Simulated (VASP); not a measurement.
# TaBeB (P-6m2) in VASP: a series of runs, part 2 of 2

VASP 6.6.1. Earlier steps stand in the parts before.

## (4) Single point, r2SCAN (strain along c alone, the other axes held: -1.5 %)

The input, POSCAR:

```
TaBeB
1.0
    3.2464059104      0.0000000000      0.0000000000
   -1.6232029552      2.8114699894      0.0000000000
    0.0000000000      0.0000000000      3.1956574735
Ta Be B
1 1 1
Direct
    0.3333333333      0.6666666667      0.0000000000
    0.6666666667      0.3333333333      0.5000000000
    0.0000000000      0.0000000000      0.5000000000
```

The input, INCAR.step1:

```
PREC = Accurate ; ENCUT = 520
ISMEAR = 0 ; SIGMA = 0.1
LREAL = False ; LASPH = True
NELM = 60 ; NBANDS = 15
GGA = PE ; ALGO = Normal
EDIFF = 1E-4 ; LWAVE = True
LCHARG = False
```

The input, INCAR.step2:

```
PREC = Accurate ; ENCUT = 520
EDIFF = 1E-6 ; ISMEAR = 0
SIGMA = 0.1 ; LREAL = False
LASPH = True ; NELM = 60
ALGO = Normal ; ISIF = 2
LWAVE = False ; LCHARG = False
METAGGA = R2SCAN ; LMIXTAU = True
NBANDS = 15 ; ISTART = 1
```

The input, KPOINTS:

```
regular mesh
0
Gamma
  15 15 14
```

On the command line:

```console
> cat potpaw_PBE.64/Ta_pv/POTCAR potpaw_PBE.64/Be/POTCAR potpaw_PBE.64/B/POTCAR > POTCAR
> cp INCAR.step1 INCAR
> mpirun -np 1 vasp_std > vasp.out
> cp INCAR.step2 INCAR
> mpirun -np 1 vasp_std > vasp.out
```

Wall time 3 min (1 thread of Intel Xeon Platinum 8259CL at 2.50GHz (Skylake/Cascade Lake), shared host); peak memory 0.23 GiB.

The run converged. Its results:

```
Free energy            : -62.4003 eV
Pressure               : 4.7 GPa
Band gap on the k mesh : zero (bands 8 and 9 overlap by 1.09 eV)
```

Stress tensor (GPa, compression positive):
```
2.68 0.00 0.00
0.00 2.68 0.00
0.00 0.00 8.77
```

Levels at points of the mesh, in eV from the Fermi level:
| k point | band 4 | band 5 | band 6 | band 7 | band 8 | band 9 | band 10 | band 11 | band 12 | band 13 |
| --- | --- | --- | --- | --- | --- | --- | --- | --- | --- | --- |
| (0.00, 0.00, 0.00) | -12.72 | -3.03 | -2.92 | -2.92 | -0.26 | 2.95 | 2.95 | 5.38 | 5.38 | 6.18 |
| (0.00, 0.00, 0.50) | -9.16 | -8.24 | -1.07 | -1.07 | 0.12 | 0.12 | 1.14 | 1.14 | 3.84 | 6.37 |

Caveat: the cell differs from its parent crystal (strain along c alone, the other axes held: -1.5 %); the cell stands under pressure; the PAW data sets were made with another functional, which shifts forces and pressure a little; spin-orbit coupling is left out, which moves the levels of the heavy elements.

## (5) Single point, r2SCAN

This run uses another cell than the first one, of 9.87 Å³/atom.

Changes to POSCAR since step 4:

```diff
@@ -4,3 +4,3 @@
    -1.6232029552      2.8114699894      0.0000000000
-    0.0000000000      0.0000000000      3.1956574735
+    0.0000000000      0.0000000000      3.2443223082
 Ta Be B
```

The input, INCAR.step1:

```
SYSTEM = TaBeB
  ALGO = Normal
  EDIFF = 1E-4
  ENCUT = 520
  GGA = PE
  ISMEAR = 0
  LASPH = .True.
  LCHARG = .False.
  LREAL = .False.
  LWAVE = .True.
  NBANDS = 15
  NELM = 60
  PREC = Accurate
  SIGMA = 0.1
```

The input, INCAR.step2:

```
SYSTEM = TaBeB
  ALGO = Normal
  EDIFF = 1E-6
  ENCUT = 520
  ISIF = 2
  ISMEAR = 0
  ISTART = 1
  LASPH = .True.
  LCHARG = .True.
  LELF = .True.
  LMIXTAU = .True.
  LREAL = .False.
  LVHAR = .True.
  LWAVE = .False.
  METAGGA = R2SCAN
  NBANDS = 15
  NELM = 60
  PREC = Accurate
  SIGMA = 0.1
```

The input, KPOINTS:

```
k-points
0
Gamma
  15 15 14
  0 0 0
```

On the command line:

```console
> cat potpaw_PBE.64/Ta_pv/POTCAR potpaw_PBE.64/Be/POTCAR potpaw_PBE.64/B/POTCAR > POTCAR
> cp INCAR.step1 INCAR
> mpirun -np 1 vasp_std > vasp.out
> cp INCAR.step2 INCAR
> mpirun -np 1 vasp_std > vasp.out
```

Wall time 3 min (1 thread of Intel Xeon Platinum 8259CL at 2.50GHz (Skylake/Cascade Lake), shared host); peak memory 0.23 GiB.

Results (log left out):

* Free energy: -62.4135 eV
* Pressure: 0.7 GPa
* Band gap on the k mesh: zero (bands 8 and 9 overlap by 0.97 eV)

Levels at points of the mesh, in eV from the Fermi level:
| k point | band 4 | band 5 | band 6 | band 7 | band 8 | band 9 | band 10 | band 11 | band 12 | band 13 |
| --- | --- | --- | --- | --- | --- | --- | --- | --- | --- | --- |
| (0.00, 0.00, 0.00) | -12.66 | -3.03 | -2.79 | -2.79 | -0.48 | 2.84 | 2.84 | 5.27 | 5.27 | 6.21 |
| (0.00, 0.00, 0.50) | -9.25 | -8.22 | -0.95 | -0.95 | 0.10 | 0.10 | 1.18 | 1.18 | 3.48 | 6.43 |

Caveat: the PAW data sets were made with another functional, which shifts forces and pressure a little; spin-orbit coupling is left out, which moves the levels of the heavy elements.

## (6) Single point, r2SCAN (strain along c alone, the other axes held: +1.5 %)

Changes to POSCAR since step 5:

```diff
@@ -4,3 +4,3 @@
    -1.6232029552      2.8114699894      0.0000000000
-    0.0000000000      0.0000000000      3.2443223082
+    0.0000000000      0.0000000000      3.2929871428
 Ta Be B
```

The input, INCAR.step1:

```
SYSTEM = TaBeB
PREC = Accurate ; ENCUT = 520
ISMEAR = 0 ; SIGMA = 0.1
LREAL = .FALSE. ; LASPH = .TRUE.
NELM = 60 ; NBANDS = 15
GGA = PE ; ALGO = Normal
EDIFF = 1E-4 ; LWAVE = .TRUE.
LCHARG = .FALSE.
```

The input, INCAR.step2:

```
SYSTEM = TaBeB
PREC = Accurate ; ENCUT = 520
EDIFF = 1E-7 ; ISMEAR = 0
SIGMA = 0.1 ; LREAL = .FALSE.
LASPH = .TRUE. ; NELM = 60
ALGO = Normal ; ISIF = 2
LWAVE = .FALSE. ; LCHARG = .TRUE.
METAGGA = R2SCAN ; LMIXTAU = .TRUE.
LELF = .TRUE. ; LVHAR = .TRUE.
NBANDS = 15 ; ISTART = 1
```

The input, KPOINTS:

```
Automatic mesh
0
G
  15 15 14
  0 0 0
```

Potentials or basis: VASP PAW PBE potentials, release 64 (Ta_pv, Be, B).

On the command line:

```console
> cat potpaw_PBE.64/Ta_pv/POTCAR potpaw_PBE.64/Be/POTCAR potpaw_PBE.64/B/POTCAR > POTCAR
> cp INCAR.step1 INCAR
> mpirun -np 1 vasp_std > vasp.out
> cp INCAR.step2 INCAR
> mpirun -np 1 vasp_std > vasp.out
```

It took 3.2 min on 1 thread of Intel Xeon Platinum 8259CL at 2.50GHz (Skylake/Cascade Lake), shared host; peak memory 0.24 GiB.

The run converged. Its results:

- Free energy: -62.4051 eV
- Pressure: -3.0 GPa
- Band gap on the k mesh: zero (bands 8 and 9 overlap by 0.77 eV)

Stress tensor (GPa, compression positive):
```
-1.09  0.00  0.00
 0.00 -1.09  0.00
 0.00  0.00 -6.73
```

Levels at points of the mesh, in eV from the Fermi level:
```
           k point  band 6  band 7  band 8  band 9  band 10  band 11
(0.00, 0.00, 0.00)   -2.66   -2.66   -0.68    2.75     2.75     5.16
(0.00, 0.00, 0.50)   -0.84   -0.84    0.10    0.10     1.23     1.23
```

Caveat: the cell differs from its parent crystal (strain along c alone, the other axes held: +1.5 %); the PAW data sets were made with another functional, which shifts forces and pressure a little; spin-orbit coupling is left out, which moves the levels of the heavy elements.

## (7) Overview

```csv
cell,gap on the mesh (eV),pressure (GPa)
"a = 3.246, b = 3.246, c = 3.098 Å, angles 90.0, 90.0, 120.0°, 3 atoms",none,13.9
"a = 3.246, b = 3.246, c = 3.147 Å, angles 90.0, 90.0, 120.0°, 3 atoms",none,9.1
"a = 3.246, b = 3.246, c = 3.196 Å, angles 90.0, 90.0, 120.0°, 3 atoms",none,4.7
"a = 3.246, b = 3.246, c = 3.244 Å, angles 90.0, 90.0, 120.0°, 3 atoms",none,0.7
"a = 3.246, b = 3.246, c = 3.293 Å, angles 90.0, 90.0, 120.0°, 3 atoms",none,-3.0
```

Alike in all rows: task single point; level r2SCAN; potentials or basis VASP PAW PBE potentials, release 64 (Ta_pv, Be, B); no spin polarisation; k mesh 15 × 15 × 14; cutoff (eV) 520; smearing gaussian 0.1 eV.

Caveats: the PAW data sets were made with another functional, which shifts forces and pressure a little; spin-orbit coupling is left out, which moves the levels of the heavy elements; the cell stands under pressure (at least some runs).

Total energies depend on the potentials used, so only differences within one code and one set of settings carry meaning.
